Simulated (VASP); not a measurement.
# Ga16As15 (a cell with a defect) in VASP: a series of runs

The runs below take Ga16As15 (a cell with a defect) through single point, with PBE.

Everything below comes from runs of VASP 6.6.1. Logs are shortened: lines on timing, memory, paths and dates and some standing lists are left out, and cuts for length are marked.

### Step 1. The cell of the first run

The cell holds a defect, 31 atoms: a = 9.812 Å, b = 9.812 Å, c = 9.812 Å, α = 109.47°, β = 109.47°, γ = 109.47°.

### Step 2. Single point, PBE, collinear spin

INCAR

```
ALGO     = Normal         # electronic algorithm
EDIFF    = 1E-6           # SCF threshold, eV
ENCUT    = 400            # plane-wave cutoff, eV
GGA      = PE             # functional
GGA_COMPAT= F            
ISIF     = 2              # what is computed and relaxed
ISMEAR   = -1             # smearing method
ISPIN    = 2              # spin polarisation
LASPH    = T              # aspherical terms in the spheres
LCHARG   = F              # write CHGCAR
LORBIT   = 11             # projections on sites
LREAL    = Auto         
LWAVE    = F              # write WAVECAR
MAGMOM   = 0.05 0 0.01 0.01 0.01 0.05 0.05 0.01 0 0.05 0.01 0.01 0.01 0 0 0.01 0.03 0 0.03 0 0.03 0.03 0.03 0.03 0 0.03 0 0.03 0 0.03 0.03 # initial moments
NBANDS   = 166            # bands
NELM     = 200            # most SCF steps
NUPDOWN  = 1.0            # fixed moment
PREC     = Accurate       # precision mode
SIGMA    = 0.01           # smearing width, eV
```

KPOINTS

```
Automatic mesh
0
Gamma
  1 1 1
  0.25 0.25 0.25
```

POSCAR

```
Ga16As15
1.0
   -5.6649742000      5.6649742000     -5.6649742000
    5.6649742000      5.6649742000      5.6649742000
    5.6649742000     -5.6649742000     -5.6649742000
Ga As
16 15
Direct
    0.0237873893      0.0491898647      0.0229726545
    0.0010854767      0.2499930550      0.7387447780
    0.0008634157      0.4964199565      0.4954244809
    0.0039992012      0.7553431185      0.2503522908
    0.2492752975      0.0036735879      0.7541807603
    0.2748265995      0.2500647054      0.4754734936
    0.2241766021      0.4504342601      0.2242857276
    0.2499163113      0.7549764647      0.0036351185
    0.4982381369     -0.0123564785      0.4979720129
    0.4762141677      0.2498340831      0.2751457457
    0.4954807919      0.4964179304      0.0005138114
    0.4987979394      0.7448733288      0.7450101198
    0.7547178751      0.0038623311      0.2492992175
    0.7388567314      0.2499201243      0.0016068955
    0.7605344868      0.5126857846      0.7602654583
    0.7446690112      0.7447367030      0.4983374238
   -0.0033013037      0.0018367894      0.7470573370
    0.0166636956      0.2501756399      0.4893892177
   -0.0044059526      0.4981236144      0.2447520254
    0.0101267798      0.7775101257      0.0101611362
    0.2548082733      0.0009800825      0.5025785214
    0.2447018894      0.4979334467     -0.0044761383
    0.2497725974      0.7500739684      0.7496881404
    0.5025949825      0.0005286603      0.2542673712
    0.4890837188      0.2500487468      0.0166594865
    0.5037956248      0.4992166049      0.7516640006
    0.4825898044      0.7226166344      0.4826339360
    0.7478875338      0.0019681815     -0.0031619247
    0.7496055249      0.2502502140      0.7499207181
    0.7518988377      0.4993496610      0.5035657598
    0.7496770987      0.7500409321      0.2495661960
```

Potentials or basis: VASP PAW PBE potentials, release 64 (Ga_d, As).

The run is started by

```console
cat potpaw_PBE.64/Ga_d/POTCAR potpaw_PBE.64/As/POTCAR > POTCAR
mpirun -np 1 vasp_std > vasp.out
```

OUTCAR:

```text
EDIFF = 1E-6
   ENCUT = 400
   GGA = PE
   ISIF = 2
   ISMEAR = -1
   ISPIN = 2
   LASPH = T
   LORBIT = 11
   LREAL = Auto
   NELM = 200
   NUPDOWN = 1.0
   PREC = Accurate

 ion  position               nearest neighbor table
   1  0.024  0.049  0.023-  17 2.49  28 2.50  20 2.58
   2  0.001  0.250  0.739-  22 2.45  17 2.45  18 2.50  29 2.51
   3  0.001  0.496  0.495-  19 2.45  18 2.45  23 2.48  30 2.48
   4  0.004  0.755  0.250-  21 2.45  20 2.46  31 2.48  19 2.48
   5  0.249  0.004  0.754-  17 2.45  25 2.46  23 2.48  21 2.48
   6  0.275  0.250  0.475-  21 2.50  26 2.50  18 2.58
   7  0.224  0.450  0.224-  19 2.50  22 2.50  27 2.58
   8  0.250  0.755  0.004-  24 2.45  20 2.45  23 2.48  22 2.48
   9  0.498  0.988  0.498-  21 2.45  24 2.45  27 2.50  29 2.51
  10  0.476  0.250  0.275-  24 2.49  30 2.49  25 2.58
  11  0.495  0.496  0.001-  22 2.45  25 2.46  31 2.48  26 2.48
  12  0.499  0.745  0.745-  26 2.45  27 2.46  23 2.48  28 2.48
  13  0.755  0.004  0.249-  28 2.45  18 2.45  31 2.48  24 2.48
  14  0.739  0.250  0.002-  19 2.45  28 2.45  25 2.50  29 2.51
  15  0.761  0.513  0.760-  30 2.45  26 2.45  20 2.50  29 2.51
  16  0.745  0.745  0.498-  30 2.45  27 2.45  31 2.48  17 2.48
[... 13 lines left out ...]
  30  0.752  0.499  0.504-  16 2.45  15 2.45   3 2.48  10 2.49
  31  0.750  0.750  0.250-  16 2.48  13 2.48  11 2.48   4 2.48

  LATTYP: Found a body centered cubic cell.
 ALAT       =    11.3299484000

  Lattice vectors:

 A1 = (  -5.6649742000,   5.6649742000,  -5.6649742000)
 A2 = (   5.6649742000,   5.6649742000,   5.6649742000)
 A3 = (   5.6649742000,  -5.6649742000,  -5.6649742000)

Analysis of symmetry for initial positions (statically):
=====================================================================
 Subroutine PRICEL returns:
 Original cell was already a primitive cell.

 Routine SETGRP: Setting up the symmetry group for a
 body centered cubic supercell.

 Subroutine GETGRP returns: Found  1 space group operations
 (whereof  1 operations were pure point group operations)
 out of a pool of 48 trial point group operations.

The static configuration has the point symmetry C_1 .

Analysis of symmetry for dynamics (positions and initial velocities):
=====================================================================
 Subroutine PRICEL returns:
 Original cell was already a primitive cell.

 Routine SETGRP: Setting up the symmetry group for a
 body centered cubic supercell.

 Subroutine GETGRP returns: Found  1 space group operations
 (whereof  1 operations were pure point group operations)
 out of a pool of 48 trial point group operations.

The dynamic configuration has the point symmetry C_1 .

Analysis of structural, dynamic, and magnetic symmetry:
=====================================================================
 Subroutine PRICEL returns:
 Original cell was already a primitive cell.

 Routine SETGRP: Setting up the symmetry group for a
 body centered cubic supercell.

 Subroutine GETGRP returns: Found  1 space group operations
 (whereof  1 operations were pure point group operations)
 out of a pool of 48 trial point group operations.

The overall configuration has the point symmetry C_1 .

 Subroutine INISYM returns: Found  1 space group operations
 (whereof  1 operations are pure point group operations),
 and found     1 'primitive' translations

----------------------------------------------------------------------------------------

                                     Primitive cell

  volume of cell :     727.1999

  direct lattice vectors                    reciprocal lattice vectors
    -5.664974200  5.664974200 -5.664974200     0.000000000  0.088261655 -0.088261655
     5.664974200  5.664974200  5.664974200     0.088261655  0.088261655  0.000000000
     5.664974200 -5.664974200 -5.664974200     0.088261655  0.000000000 -0.088261655

[... 93 lines left out ...]

 Found      1 irreducible k-points:

 Following reciprocal coordinates:
            Coordinates               Weight
  0.250000  0.250000  0.250000      2.000000
   k-points           NKPTS =      1   k-points in BZ     NKDIM =      1   number of bands    NBANDS=    166
   number of dos      NEDOS =    301   number of ions     NIONS =     31
   total plane-waves  NPLWV = 262144
   dimension x,y,z NGX =    64 NGY =   64 NGZ =   64
   dimension x,y,z NGXF=   128 NGYF=  128 NGZF=  128
   ions per type =              16  15
   NGX,Y,Z   is equivalent  to a cutoff of  10.84, 10.84, 10.84 a.u.
   NGXF,Y,Z  is equivalent  to a cutoff of  21.69, 21.69, 21.69 a.u.
 SYSTEM =  unknown system
   PREC   = accura    normal or accurate (medium, high low for compatibility)
   ISTART =      0    job   : 0-new  1-cont  2-samecut
   ICHARG =      2    charge: 1-file 2-atom 10-const
   ISPIN  =      2    spin polarized calculation?
   LNONCOLLINEAR =      F non collinear calculations
   LSORBIT =      F    spin-orbit coupling
   LASPH  =      T    aspherical Exc in radial PAW
   ENCUT  =  400.0 eV  29.40 Ry    5.42 a.u.  16.00 16.00 16.00*2*pi/ulx,y,z
   NELM   =    200;   NELMIN=  2; NELMDL= -5     # of ELM steps
   EDIFF  = 0.1E-05   stopping-criterion for ELM
   LREAL  =      T    real-space projection
   EDIFFG = 0.1E-04   stopping-criterion for IOM
   NSW    =      0    number of steps for IOM
   IBRION =     -1    ionic relax: 0-MD 1-quasi-New 2-CG
   NFREE  =      0    steps in history (QN), initial steepest desc. (CG)
   ISIF   =      2    stress and relaxation
   ISYM   =      2    0-nonsym 1-usesym 2-fastsym
   POTIM  = 0.5000    time-step for ionic-motion
   TEBEG  =    0.0;   TEEND  =   0.0 temperature during run
   PSTRESS=    0.0 pullay stress
   NELECT =     283.0000    total number of electrons
   NUPDOWN=       1.0000    fix difference up-down
   EMIN   =  10.00;   EMAX   =-10.00  energy-range for DOS
   EFERMI =   0.00;   METHOD = LEGACY
   ISMEAR =    -1;   SIGMA  =   0.01  broadening in eV -4-tet -1-fermi 0-gaus
   EFERMI_NEDOS =   21; number of points for ismear=-14 and -15
   IALGO  =     38    algorithm
   IMIX   =      4    mixing-type and parameters
     AMIX     =   0.40;   BMIX     =  1.00
     AMIX_MAG =   1.60;   BMIX_MAG =  1.00
  volume/ion in A,a.u.               =      23.46       158.30
  Fermi-wavevector in a.u.,A,eV,Ry     =   1.195232  2.258662 19.437019  1.428581
  Thomas-Fermi vector in A             =   2.331203
   LORBIT       =     11    0 simple, 1 ext, 2 COOP (PROOUT), +10 PAW based schemes
   GGA     = PE    functional components
   LHFCALC =     F    Hartree Fock is set to
   AEXX    =    0.0000 exact exchange contribution
   IVDW    =     0    specifies the selected vdW correction
   LEPSILON=     F    determine dielectric tensor
   LRPA    =     F    only Hartree local field effects (RPA)
 spin polarized calculation
  energy-cutoff  :      400.00
  volume of cell :      727.20
 maximum number of plane-waves:     13172
 NGX is ok and might be reduce to    64
   NGX = 31   NGY = 31   NGZ = 31

 number of electron     283.0000011 magnetization       0.9999663

 Free energy of the ion-electron system (eV)
  ---------------------------------------------------
  ext. energy  EPLUGINS =         0.00000000
  ---------------------------------------------------
  free energy    TOTEN  =      -122.69655908 eV

  energy without entropy =     -122.69655908  energy(sigma->0) =     -122.69655908

 E-fermi :   3.3958     XC(G=0):  -9.4394

 val. band max:        4.0449852144   @ k =   0.2500   0.2500   0.2500
 cond. band min:       4.2271540436   @ k =   0.2500   0.2500   0.2500
 fundamental gap:      0.1821688292
 Fermi energy:         4.2912150712

 spin component 1

 k-point     1 :       0.2500    0.2500    0.2500
  band No.  band energies     occupation
      1     -11.2657      1.00000
      2     -11.2601      1.00000
      3     -11.2593      1.00000
      4     -11.2578      1.00000
      5     -11.2563      1.00000
      6     -11.2470      1.00000
[... 145 lines left out ...]
    152       5.8213      0.00000
    153       5.8780      0.00000
 Fermi energy:         3.3958290287

 spin component 2

 k-point     1 :       0.2500    0.2500    0.2500
  band No.  band energies     occupation
      1     -11.2577      1.00000
      2     -11.2526      1.00000
      3     -11.2517      1.00000
      4     -11.2508      1.00000
      5     -11.2439      1.00000
      6     -11.2414      1.00000
[... 145 lines left out ...]
    152       5.8434      0.00000
    153       5.8926      0.00000
 [bands above 153 left out]

------------------------ aborting loop because EDIFF is reached ----------------------------------------

  FORCE on cell =-STRESS in cart. coord.  units (eV):
  Direction    XX          YY          ZZ          XY          YZ          ZX
  --------------------------------------------------------------------------------------
  -------------------------------------------------------------------------------------
  Total        2.4194459      2.3904999      9.7566782     -0.0095907      0.0242341     -0.0034327
  in kB        5.3305584      5.2667840     21.4960549     -0.0211304      0.0533930     -0.0075629
  external PRESSURE =      10.6977991 kB  Pullay stress =       0.0000000 kB

 VOLUME and BASIS-vectors are now :
 -----------------------------------------------------------------------------
  energy-cutoff  :      400.00
  volume of cell :      727.20
      direct lattice vectors                 reciprocal lattice vectors
    -5.664974200  5.664974200 -5.664974200     0.000000000  0.088261655 -0.088261655
     5.664974200  5.664974200  5.664974200     0.088261655  0.088261655  0.000000000
     5.664974200 -5.664974200 -5.664974200     0.088261655  0.000000000 -0.088261655

 POSITION                                       TOTAL-FORCE (eV/Angst)
 -----------------------------------------------------------------------------------
      0.27404      0.28327      0.01376         0.021521     -0.006275     -0.007931
      5.59503     -2.76262     -2.77492         0.003566      0.000721     -0.010414
      5.61388      0.01053      0.00075         0.009798     -0.002608      0.001125
      5.67458      2.88342      2.83810        -0.003430      0.000798      0.002692
      2.88109     -2.83947     -5.66374         0.000474      0.002708     -0.001793
      2.55327      0.27995     -2.83382        -0.009601      0.010037     -0.007768
[... 23 lines left out ...]
      1.42200      4.23560     -4.28337         0.001832     -0.002141     -0.009895
      1.41585      7.08208     -1.41172        -0.004020      0.007924      0.013531
 -----------------------------------------------------------------------------------
    total drift:                                0.015872      0.011259      0.036846

  FREE ENERGIE OF THE ION-ELECTRON SYSTEM (eV)
  ---------------------------------------------------
  free  energy   TOTEN  =      -122.6965590830 eV

  energy  without entropy=     -122.6965590830  energy(sigma->0) =     -122.69655908

 total charge

# of ion       s       p       d       tot
------------------------------------------
    1        0.928   0.628   9.966  11.522
    2        0.874   0.777   9.989  11.640
    3        0.874   0.788   9.992  11.654
    4        0.874   0.787   9.992  11.653
    5        0.874   0.788   9.992  11.653
    6        0.928   0.627   9.966  11.522
[... 23 lines left out ...]
   30        1.207   1.593   0.029   2.830
   31        1.203   1.592   0.028   2.823
--------------------------------------------------
tot         32.315  35.682 160.185 228.181

 magnetization (x)

# of ion       s       p       d       tot
------------------------------------------
    1        0.024   0.032   0.003   0.059
    2       -0.000   0.001   0.000   0.001
    3        0.001   0.005   0.002   0.007
    4        0.001   0.005   0.002   0.007
    5        0.001   0.005   0.002   0.007
    6        0.025   0.033   0.003   0.060
[... 23 lines left out ...]
   30        0.002   0.024   0.000   0.027
   31        0.001   0.028  -0.000   0.029
--------------------------------------------------
tot          0.122   0.426   0.030   0.577
```

Wall time 16 min (1 thread of Intel Xeon 8259CL, shared host); peak memory 0.79 GiB.

Results:

- Free energy: -122.6966 eV
- Pressure: 1.1 GPa
- Largest force: 0.024 eV/Å
- Net moment: 1.00 μB per cell
- Site moments: Ga +0.06, +0.00, +0.01 (each value once); As +0.03, +0.00, -0.00 (each value once) μB
- Valence electrons inside the program's atomic spheres: Ga 11.52, 11.64, 11.65 (each value once); As 2.83, 2.81, 2.82, 2.80 (each value once)

Forces in eV/Å, atoms in the order of the input:
```
Ga   0.022 -0.006 -0.008
Ga   0.004  0.001 -0.010
Ga   0.010 -0.003  0.001
Ga  -0.003  0.001  0.003
Ga   0.000  0.003 -0.002
Ga  -0.010  0.010 -0.008
Ga  -0.012 -0.001 -0.002
Ga  -0.004 -0.001 -0.007
Ga   0.000 -0.002  0.004
Ga   0.008 -0.005  0.015
Ga  -0.003 -0.005 -0.003
Ga   0.005  0.003 -0.002
Ga   0.000 -0.009  0.007
Ga   0.003 -0.003  0.006
Ga   0.005 -0.002 -0.004
Ga   0.003  0.004 -0.005
As  -0.003  0.003  0.003
As  -0.010  0.009 -0.007
As  -0.003 -0.003 -0.006
As   0.001  0.005  0.011
As   0.000 -0.004  0.000
As  -0.001  0.001 -0.005
As  -0.004  0.008  0.013
As   0.000 -0.004 -0.013
As  -0.001  0.002 -0.008
As   0.004  0.000 -0.001
As  -0.008 -0.009  0.007
As  -0.001  0.002  0.006
As   0.000  0.000  0.011
As   0.002 -0.002 -0.010
As  -0.004  0.008  0.014
```

Caveat: the k points lie up to 0.78 Å⁻¹ apart; the total moment is fixed, so each spin has its own Fermi level.

### Step 3. Single point, PBE, collinear spin

INCAR

```
PREC     = Accurate       # precision mode
ENCUT    = 400            # plane-wave cutoff, eV
EDIFF    = 1E-6           # SCF threshold, eV
ISMEAR   = -1             # smearing method
SIGMA    = 0.01           # smearing width, eV
LREAL    = Auto         
LASPH    = True           # aspherical terms in the spheres
NELM     = 200            # most SCF steps
ALGO     = Normal         # electronic algorithm
ISIF     = 2              # what is computed and relaxed
LWAVE    = False          # write WAVECAR
LCHARG   = False          # write CHGCAR
ISPIN    = 2              # spin polarisation
MAGMOM   = 0.05 0.05 0.01 0.01 0.05 0.01 0.01 0 0 0 0.01 0.01 0 0.01 0.01 0.05 0.03 0.03 0.03 0.03 0 0 0.03 0 0.03 0.03 0.03 0 0.03 0 0.03 # initial moments
LORBIT   = 11             # projections on sites
NUPDOWN  = 1.0            # fixed moment
GGA      = PE             # functional
NBANDS   = 166            # bands
GGA_COMPAT= False
```

KPOINTS is that of step 2.

POSCAR

```
Ga16As15
1.0
   -5.6649742000      5.6649742000     -5.6649742000
    5.6649742000      5.6649742000      5.6649742000
    5.6649742000     -5.6649742000     -5.6649742000
Ga As
16 15
Direct
    0.0243139761      0.0010250192     -0.0231763138
   -0.0266131376      0.2012367683      0.7241398251
   -0.0006089755      0.5062253645      0.5041194852
   -0.0013476707      0.7550015942      0.2547884302
    0.2252630222      0.0013056808      0.7754346364
    0.2448981612      0.2476578449      0.5010469906
    0.2479496480      0.4961859743      0.2452819553
    0.2475633445      0.7386424531     -0.0017018916
    0.4881347006      0.0013268661      0.5017767503
    0.5099144059      0.2640160774      0.2610633878
    0.4941689990      0.4960949132     -0.0009545381
    0.5037249244      0.7550078815      0.7496909135
    0.7506307114      0.0011669684      0.2391952778
    0.7500181519      0.2477897747     -0.0040995950
    0.7531286060      0.5062212353      0.7503618004
    0.7727200508      0.8011169168      0.5239378159
    0.2531718297      0.2506859159      1.2522725298
   -0.0058907122      0.2491619137      0.4957975400
   -0.0009645205      0.5013427126      0.2501041049
    0.0039679398      0.7517267256      0.0028483352
    0.2385519159      0.0013268847      0.5170361396
    0.2317882221      0.4735327888     -0.0171384182
    0.2518248001      0.7518847479      0.7547664672
    0.4990333678      0.0013815305      0.2501095480
    0.5011245914      0.2505886961      0.0042609310
    0.4990657789      0.5013099438      0.7501091675
    0.4967608003      0.7532821710      0.4972334453
    0.7660222544      0.0014278889     -0.0103692897
    0.7449764616      0.2492306456      0.7451365701
    0.7596460285      0.5291651986      0.5106600410
    0.7461469168      0.7531647108      0.2478662490
```

Potentials or basis: VASP PAW PBE potentials, release 64 (Ga_d, As).

The run is started by

```console
cat potpaw_PBE.64/Ga_d/POTCAR potpaw_PBE.64/As/POTCAR > POTCAR
mpirun -np 1 vasp_std > vasp.out
```

It took 15 min on 1 thread of Intel Xeon 8259CL, shared host; peak memory 0.79 GiB.

The run converged. Its results:

* Free energy: -122.6972 eV
* Pressure: 1.1 GPa
* Largest force: 0.021 eV/Å
* Net moment: 1.00 μB per cell
* Site moments: Ga +0.06, +0.01, +0.00 (each value once); As +0.03, +0.00, -0.00 (each value once) μB
* Valence electrons inside the program's atomic spheres: Ga 11.52, 11.65, 11.64 (each value once); As 2.83, 2.82, 2.81, 2.80 (each value once)

Forces in eV/Å, atoms in the order of the input:
```
Ga  -0.007  0.015  0.010
Ga  -0.002 -0.014 -0.007
Ga   0.005 -0.001  0.002
Ga  -0.003  0.002  0.003
Ga   0.006 -0.011  0.003
Ga  -0.001  0.003 -0.004
Ga   0.003  0.002 -0.003
Ga   0.004 -0.004  0.004
Ga   0.000 -0.002 -0.002
Ga   0.000  0.006 -0.003
Ga  -0.002  0.005 -0.004
Ga   0.000 -0.001 -0.002
Ga  -0.006  0.005  0.002
Ga   0.000 -0.004 -0.002
Ga   0.002  0.001  0.002
Ga   0.000  0.012 -0.018
As  -0.002 -0.002 -0.004
As   0.007 -0.002  0.001
As   0.000 -0.002  0.001
As  -0.002 -0.006 -0.010
As   0.008 -0.001 -0.008
As  -0.005 -0.003  0.016
As   0.004  0.006 -0.003
As  -0.001 -0.003  0.000
As  -0.005  0.002 -0.005
As   0.002 -0.001  0.001
As  -0.001  0.000  0.015
As  -0.001 -0.003 -0.006
As  -0.004  0.002 -0.002
As  -0.002 -0.001  0.011
As   0.002  0.002  0.013
```

Stress tensor (GPa, compression positive):
```
 0.53 -0.01  0.00
-0.01  0.54  0.00
 0.00  0.00  2.15
```

Caveat: the k points lie up to 0.78 Å⁻¹ apart; the total moment is fixed, so each spin has its own Fermi level.
